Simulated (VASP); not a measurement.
# NbB2 (P6/mmm) in VASP: further runs

NbB2 is run at these levels: PBEsol; tasks: single point, relaxation of cell and atoms.

Program: VASP 6.6.1. These are calculated values, not measurements. Logs are shortened: lines on timing, memory, paths and dates and some standing lists are left out, and cuts for length are marked.

## 1. The cell of the first run

Symmetry: P6/mmm, No. 191, hexagonal system. Conventional cell: a = 3.096 Å, b = 3.096 Å, c = 3.288 Å, α = 90.00°, β = 90.00°, γ = 120.00°. Within 3.3 Å of Nb (site symmetry 6/mmm) lie 12 B at 2.43 Å and 8 Nb at 3.10 to 3.29 Å. B (site symmetry -6m2) has 3 B at 1.79 Å and 6 Nb at 2.43 Å within 2.5 Å.

## 2. Single point, PBEsol

Input file INCAR:

```
ALGO = Normal ; EDIFF = 1E-6
ENCUT = 520 ; GGA = PS
ISIF = 2 ; ISMEAR = 1
LASPH = T ; LCHARG = F
LREAL = F ; LWAVE = F
NBANDS = 16 ; NELM = 100
PREC = Accurate ; SIGMA = 0.2
```

Input file KPOINTS:

```
k-points
0
Gamma
  18 18 16
```

Input file POSCAR:

```
NbB2
1.0
    3.0958103304      0.0000000000      0.0000000000
   -1.5479051652      2.6810503914      0.0000000000
    0.0000000000      0.0000000000      3.2880971480
Nb B
1 2
Direct
    0.0000000000      0.0000000000      0.0000000000
    0.3333333333      0.6666666667      0.5000000000
    0.6666666667      0.3333333333      0.5000000000
```

Potentials or basis: VASP PAW PBE potentials, release 64 (Nb_sv, B).

Launch:

```
> cat potpaw_PBE.64/Nb_sv/POTCAR potpaw_PBE.64/B/POTCAR > POTCAR
> mpirun -np 1 vasp_std > vasp.out
```

OUTCAR:

```text
EDIFF = 1E-6
   ENCUT = 520
   GGA = PS
   ISIF = 2
   ISMEAR = 1
   LASPH = T
   LREAL = F
   NELM = 100
   PREC = Accurate

 ion  position               nearest neighbor table
   1  0.000  0.000  0.000-   2 2.43   3 2.43   2 2.43   3 2.43   2 2.43   2 2.43   3 2.43   3 2.43
                             3 2.43   3 2.43   2 2.43   2 2.43
   2  0.333  0.667  0.500-   3 1.79   3 1.79   3 1.79   1 2.43   1 2.43   1 2.43   1 2.43   1 2.43
                             1 2.43
   3  0.667  0.333  0.500-   2 1.79   2 1.79   2 1.79   1 2.43   1 2.43   1 2.43   1 2.43   1 2.43
                             1 2.43

  LATTYP: Found a hexagonal cell.
 ALAT       =     3.0958103304
 C/A-ratio  =     1.0621119504

  Lattice vectors:

 A1 = (   3.0958103304,   0.0000000000,   0.0000000000)
 A2 = (  -1.5479051652,   2.6810503914,   0.0000000000)
 A3 = (   0.0000000000,   0.0000000000,   3.2880971480)

Analysis of symmetry for initial positions (statically):
=====================================================================
 Subroutine PRICEL returns:
 Original cell was already a primitive cell.

 Routine SETGRP: Setting up the symmetry group for a
 hexagonal supercell.

 Subroutine GETGRP returns: Found 24 space group operations
 (whereof 24 operations were pure point group operations)
 out of a pool of 24 trial point group operations.

The static configuration has the point symmetry D_6h.

Analysis of symmetry for dynamics (positions and initial velocities):
=====================================================================
 Subroutine PRICEL returns:
 Original cell was already a primitive cell.

 Routine SETGRP: Setting up the symmetry group for a
 hexagonal supercell.

 Subroutine GETGRP returns: Found 24 space group operations
 (whereof 24 operations were pure point group operations)
 out of a pool of 24 trial point group operations.

The dynamic configuration has the point symmetry D_6h.

 Subroutine INISYM returns: Found 24 space group operations
 (whereof 24 operations are pure point group operations),
 and found     1 'primitive' translations

----------------------------------------------------------------------------------------

                                     Primitive cell

  volume of cell :      27.2913

  direct lattice vectors                    reciprocal lattice vectors
     3.095810330  0.000000000  0.000000000     0.323017205  0.186494070  0.000000000
    -1.547905165  2.681050391  0.000000000     0.000000000  0.372988140  0.000000000
     0.000000000  0.000000000  3.288097148     0.000000000  0.000000000  0.304127267

  length of vectors
     3.095810330  3.095810330  3.288097148     0.372988140  0.372988140  0.304127267

  position of ions in fractional coordinates (direct lattice)
     0.000000000  0.000000000  0.000000000
     0.333333333  0.666666667  0.500000000
     0.666666667  0.333333333  0.500000000

  ion indices of the primitive-cell ions
   primitive index   ion index
                 1           1
                 2           2
                 3           3

----------------------------------------------------------------------------------------

 KPOINTS: k-points

Automatic generation of k-mesh.
 Grid dimensions read from file:
 generate k-points for:   18   18   16

 Generating k-lattice:

  Cartesian coordinates                     Fractional coordinates (reciprocal lattice)
     0.017945400  0.010360782  0.000000000     0.055555556  0.000000000  0.000000000
     0.000000000  0.020721563  0.000000000     0.000000000  0.055555556  0.000000000
     0.000000000  0.000000000  0.019007954     0.000000000  0.000000000  0.062500000

  Length of vectors
     0.020721563  0.020721563  0.019007954

  Shift w.r.t. Gamma in fractional coordinates (k-lattice)
     0.000000000  0.000000000  0.000000000

 Subroutine IBZKPT returns following result:
 ===========================================

 Found    333 irreducible k-points:

 Following reciprocal coordinates:
            Coordinates               Weight
  0.000000  0.000000  0.000000      1.000000
  0.055556  0.000000  0.000000      6.000000
  0.111111  0.000000  0.000000      6.000000
  0.166667 -0.000000  0.000000      6.000000
  0.222222  0.000000  0.000000      6.000000
  0.277778 -0.000000  0.000000      6.000000
[... 16 lines left out ...]
  0.333333  0.111111  0.000000     12.000000
  0.388889  0.111111  0.000000     12.000000
 [... further k-points ...]
   k-points           NKPTS =    333   k-points in BZ     NKDIM =    333   number of bands    NBANDS=     16
   number of dos      NEDOS =    301   number of ions     NIONS =      3
   total plane-waves  NPLWV =  13824
   dimension x,y,z NGX =    24 NGY =   24 NGZ =   24
   dimension x,y,z NGXF=    48 NGYF=   48 NGZF=   48
   ions per type =               1   2
   NGX,Y,Z   is equivalent  to a cutoff of  12.89, 12.89, 12.13 a.u.
   NGXF,Y,Z  is equivalent  to a cutoff of  25.78, 25.78, 24.27 a.u.
 SYSTEM =  unknown system
   PREC   = accura    normal or accurate (medium, high low for compatibility)
   ISTART =      0    job   : 0-new  1-cont  2-samecut
   ICHARG =      2    charge: 1-file 2-atom 10-const
   ISPIN  =      1    spin polarized calculation?
   LNONCOLLINEAR =      F non collinear calculations
   LSORBIT =      F    spin-orbit coupling
   LASPH  =      T    aspherical Exc in radial PAW
   ENCUT  =  520.0 eV  38.22 Ry    6.18 a.u.   5.76  5.76  6.11*2*pi/ulx,y,z
   NELM   =    100;   NELMIN=  2; NELMDL= -5     # of ELM steps
   EDIFF  = 0.1E-05   stopping-criterion for ELM
   LREAL  =      F    real-space projection
   EDIFFG = 0.1E-04   stopping-criterion for IOM
   NSW    =      0    number of steps for IOM
   IBRION =     -1    ionic relax: 0-MD 1-quasi-New 2-CG
   NFREE  =      0    steps in history (QN), initial steepest desc. (CG)
   ISIF   =      2    stress and relaxation
   ISYM   =      2    0-nonsym 1-usesym 2-fastsym
   POTIM  = 0.5000    time-step for ionic-motion
   TEBEG  =    0.0;   TEEND  =   0.0 temperature during run
   PSTRESS=    0.0 pullay stress
   NELECT =      19.0000    total number of electrons
   NUPDOWN=      -1.0000    fix difference up-down
   EMIN   =  10.00;   EMAX   =-10.00  energy-range for DOS
   EFERMI =   0.00;   METHOD = LEGACY
   ISMEAR =     1;   SIGMA  =   0.20  broadening in eV -4-tet -1-fermi 0-gaus
   EFERMI_NEDOS =   21; number of points for ismear=-14 and -15
   IALGO  =     38    algorithm
   IMIX   =      4    mixing-type and parameters
     AMIX     =   0.40;   BMIX     =  1.00
     AMIX_MAG =   1.60;   BMIX_MAG =  1.00
  volume/ion in A,a.u.               =       9.10        61.39
  Fermi-wavevector in a.u.,A,eV,Ry     =   1.450946  2.741891 28.643604  2.105246
  Thomas-Fermi vector in A             =   2.568500
   LORBIT       =      0    0 simple, 1 ext, 2 COOP (PROOUT), +10 PAW based schemes
   GGA     = PS    functional components
   LHFCALC =     F    Hartree Fock is set to
   AEXX    =    0.0000 exact exchange contribution
   IVDW    =     0    specifies the selected vdW correction
   LEPSILON=     F    determine dielectric tensor
   LRPA    =     F    only Hartree local field effects (RPA)
 non-spin polarized calculation
 Methfessel and Paxton  Order N= 1 SIGMA  =   0.20
  energy-cutoff  :      520.00
  volume of cell :       27.29
 maximum number of plane-waves:       752
 NGX is ok and might be reduce to    24
   NGX = 11   NGY = 11   NGZ = 13

 number of electron      19.0000000 magnetization

 Free energy of the ion-electron system (eV)
  ---------------------------------------------------
  ext. energy  EPLUGINS =         0.00000000
  ---------------------------------------------------
  free energy    TOTEN  =       -27.40594046 eV

  energy without entropy =      -27.40646177  energy(sigma->0) =      -27.40611423

 E-fermi :  12.6770     XC(G=0): -13.2395

 val. band max:       12.6730446971   @ k =   0.3333   0.3333   0.0000
 cond. band min:      12.6795847421   @ k =   0.0556   0.0556   0.3125
 fundamental gap:      0.0065400450
 Fermi energy:        12.6770152744

 k-point     1 :       0.0000    0.0000    0.0000
  band No.  band energies     occupation
      1     -42.9971      2.00000
      2     -19.2078      2.00000
      3     -18.7556      2.00000
      4     -18.7556      2.00000
      5      -1.7159      2.00000
      6       8.2239      2.00000
[... 8 lines left out ...]
     15      16.8940      0.00000
     16      16.9638      0.00000

 k-point     2 :       0.0556    0.0000    0.0000
  band No.  band energies     occupation
      1     -42.9943      2.00000
      2     -19.2039      2.00000
      3     -18.7802      2.00000
      4     -18.7611      2.00000
      5      -1.6514      2.00000
      6       8.0590      2.00000
[... 8 lines left out ...]
     15      17.3317      0.00000
     16      17.4576      0.00000

 k-point     3 :       0.1111    0.0000    0.0000
  band No.  band energies     occupation
      1     -42.9864      2.00000
      2     -19.1924      2.00000
      3     -18.8505      2.00000
      4     -18.7769      2.00000
      5      -1.4613      2.00000
      6       7.6139      2.00000
[... 8 lines left out ...]
     15      17.9405      0.00000
     16      18.4628      0.00000

 k-point     4 :       0.1667   -0.0000    0.0000
  band No.  band energies     occupation
      1     -42.9742      2.00000
      2     -19.1748      2.00000
      3     -18.9566      2.00000
      4     -18.8010      2.00000
      5      -1.1544      2.00000
      6       6.9911      2.00000
[... 8 lines left out ...]
     15      18.9358      0.00000
     16      19.0269      0.00000
[... 324 lines left out ...]
 k-point    22 :       0.2778    0.1111    0.0000
  band No.  band energies     occupation
      1     -42.9241      2.00000
      2     -19.3371      2.00000
      3     -19.1021      2.00000
      4     -18.9368      2.00000
      5       0.4936      2.00000
      6       4.8122      2.00000
[... 8 lines left out ...]
     15      19.4908      0.00000
     16      21.8778      0.00000

 k-point    23 :       0.3333    0.1111    0.0000
  band No.  band energies     occupation
      1     -42.9124      2.00000
      2     -19.4221      2.00000
      3     -19.0852      2.00000
      4     -18.9671      2.00000
      5       1.1205      2.00000
      6       4.0918      2.00000
[... 8 lines left out ...]
     15      20.3520      0.00000
     16      21.4436      0.00000

 k-point    24 :       0.3889    0.1111    0.0000
  band No.  band energies     occupation
      1     -42.9048      2.00000
      2     -19.4771      2.00000
      3     -19.0742      2.00000
      4     -18.9868      2.00000
      5       1.7757      2.00000
      6       3.3787      2.00000
[... 8 lines left out ...]
     15      20.9008      0.00000
     16      21.0647      0.00000

 [... further k-points ...]

------------------------ aborting loop because EDIFF is reached ----------------------------------------

  FORCE on cell =-STRESS in cart. coord.  units (eV):
  Direction    XX          YY          ZZ          XY          YZ          ZX
  --------------------------------------------------------------------------------------
  -------------------------------------------------------------------------------------
  Total       -0.0151371     -0.0151371     -0.0598153      0.0000000      0.0000000      0.0000000
  in kB       -0.8886450     -0.8886450     -3.5115519      0.0000000      0.0000000      0.0000000
  external PRESSURE =      -1.7629473 kB  Pullay stress =       0.0000000 kB

 VOLUME and BASIS-vectors are now :
 -----------------------------------------------------------------------------
  energy-cutoff  :      520.00
  volume of cell :       27.29
      direct lattice vectors                 reciprocal lattice vectors
     3.095810330  0.000000000  0.000000000     0.323017205  0.186494070  0.000000000
    -1.547905165  2.681050391  0.000000000     0.000000000  0.372988140  0.000000000
     0.000000000  0.000000000  3.288097148     0.000000000  0.000000000  0.304127267

 POSITION                                       TOTAL-FORCE (eV/Angst)
 -----------------------------------------------------------------------------------
      0.00000      0.00000      0.00000        -0.000000      0.000000     -0.000000
     -0.00000      1.78737      1.64405         0.000000      0.000000     -0.000000
      1.54791      0.89368      1.64405        -0.000000      0.000000      0.000000
 -----------------------------------------------------------------------------------
    total drift:                               -0.000000      0.000000      0.000000

  FREE ENERGIE OF THE ION-ELECTRON SYSTEM (eV)
  ---------------------------------------------------
  free  energy   TOTEN  =       -27.4059404648 eV

  energy  without entropy=      -27.4064617680  energy(sigma->0) =      -27.40611423
```

Run time: 1.9 min. Hardware: 1 thread of Intel Xeon Platinum 8259CL at 2.50GHz (Skylake/Cascade Lake), shared host; peak memory 0.25 GiB.

What came out:

```
Free energy            : -27.4059 eV
Pressure               : -0.2 GPa
Band gap on the k mesh : zero (an odd number of electrons rules out a gap without spin polarisation)
```

Caveat: the PAW data sets were made with another functional, which shifts forces and pressure a little.

## 3. Relaxation of cell and atoms, PBEsol

Input file INCAR:

```
  PREC = Accurate
  ENCUT = 600
  EDIFF = 1E-7
  ISMEAR = 1
  SIGMA = 0.2
  LREAL = False
  LASPH = True
  NELM = 60
  ALGO = Normal
  ISIF = 3
  LWAVE = False
  LCHARG = False
  GGA = PS
  IBRION = 2
  NSW = 80
  EDIFFG = -0.001
```

Input file KPOINTS:

```
Automatic mesh
0
Gamma
  18 18 16
```

Input file POSCAR:

```
NbB2
1.0
    3.0954619741      0.0000000000      0.0000000000
   -1.5477309871      2.6807487060      0.0000000000
    0.0000000000      0.0000000000      3.2890870600
Nb B
1 2
Direct
    0.0000000000      0.0000000000      0.0000000000
    0.3333333333      0.6666666667      0.5000000000
    0.6666666667      0.3333333333      0.5000000000
```

Potentials or basis: VASP PAW PBE potentials, release 64 (Nb_sv, B).

Launch:

```
> cat potpaw_PBE.64/Nb_sv/POTCAR potpaw_PBE.64/B/POTCAR > POTCAR
> mpirun -np 1 vasp_std > vasp.out
```

Run time: 9.4 min. Hardware: 1 thread of Intel Xeon Platinum 8259CL at 2.50GHz (Skylake/Cascade Lake), shared host; peak memory 0.29 GiB.

Results (log left out):

```yaml
Free_energy: -27.4078 eV
Relaxed_volume: 9.09 Å³/atom
Relaxed_cell: a = 3.096 Å, b = 3.096 Å, c = 3.285 Å, α = 90.00°, β = 90.00°, γ = 120.00°
Space_group_after_relaxing_to_0.1_Å: P6/mmm (No. 191)
Energy_gained_by_relaxing: 0.0 meV/atom
Ionic_steps: 5
Pressure_after_relaxing: 0.0 GPa
Band_gap_on_the_k_mesh: zero (an odd number of electrons rules out a gap without spin polarisation)
```

Final structure:
```
Nb B
1.0
     3.09601    0.00000    0.00000
    -1.54800    2.68122    0.00000
     0.00000    0.00000    3.28547
Nb B
1 2
Direct
  0.00000 0.00000 0.00000
  0.33333 0.66667 0.50000
  0.66667 0.33333 0.50000
```

Levels at points of the mesh, in eV from the Fermi level:
| k point | band 6 | band 7 | band 8 | band 9 | band 10 | band 11 | band 12 | band 13 |
| --- | --- | --- | --- | --- | --- | --- | --- | --- |
| (0.00, 0.00, 0.00) | -4.46 | -4.46 | -4.40 | -3.13 | 1.24 | 1.24 | 3.21 | 3.21 |
| (0.50, 0.00, 0.00) | -9.86 | -5.26 | -4.59 | -4.33 | 0.30 | 1.74 | 2.53 | 3.16 |
| (0.00, 0.00, 0.50) | -8.72 | -2.05 | -2.05 | -1.91 | -1.91 | -1.24 | -1.24 | 0.74 |
| (0.50, 0.00, 0.50) | -8.21 | -6.40 | -5.94 | -3.48 | 2.23 | 2.93 | 3.53 | 5.14 |

Caveat: the PAW data sets were made with another functional, which shifts forces and pressure a little.
